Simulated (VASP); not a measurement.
Cs2In9 (a cell with a defect), 11 atoms in the cell. The cell holds a defect, 11 atoms: a = 7.028 Å, b = 7.028 Å, c = 9.742 Å, α = 68.86°, β = 68.86°, γ = 90.00°. 

| Property | Result |
| --- | --- |
| Program | VASP 6.6.1 |
| Task | single point |
| Functional | PBE |
| Potentials or basis | VASP PAW PBE potentials, release 64 (In_d, Cs_sv) |
| Cutoff | 520 eV |
| k mesh | 2 × 2 × 2 |
| Occupations | fermi-dirac, width 0.05 eV |
| Spin | no spin polarisation |
| Dipole correction | no |
| Further INCAR settings | ALGO = Fast; EDIFF = 1e-06; NBANDS = 78 |

Potentials or basis: VASP PAW PBE potentials, release 64 (In_d, Cs_sv).

Run with:

```bash
$ cat potpaw_PBE.64/In_d/POTCAR potpaw_PBE.64/Cs_sv/POTCAR > POTCAR
$ mpirun -np 1 vasp_std > vasp.out
```

Hardware: 1 thread of Intel(R) Xeon(R) 6975P-C (Granite Rapids) (shared host).

Task: Estimate the wall time of this run.

Result: Run time: 5.6 min on 1 thread of Intel(R) Xeon(R) 6975P-C (Granite Rapids), with other jobs on the host, peak memory 0.58 GiB. Counts: scf iterations 24, k points 8.
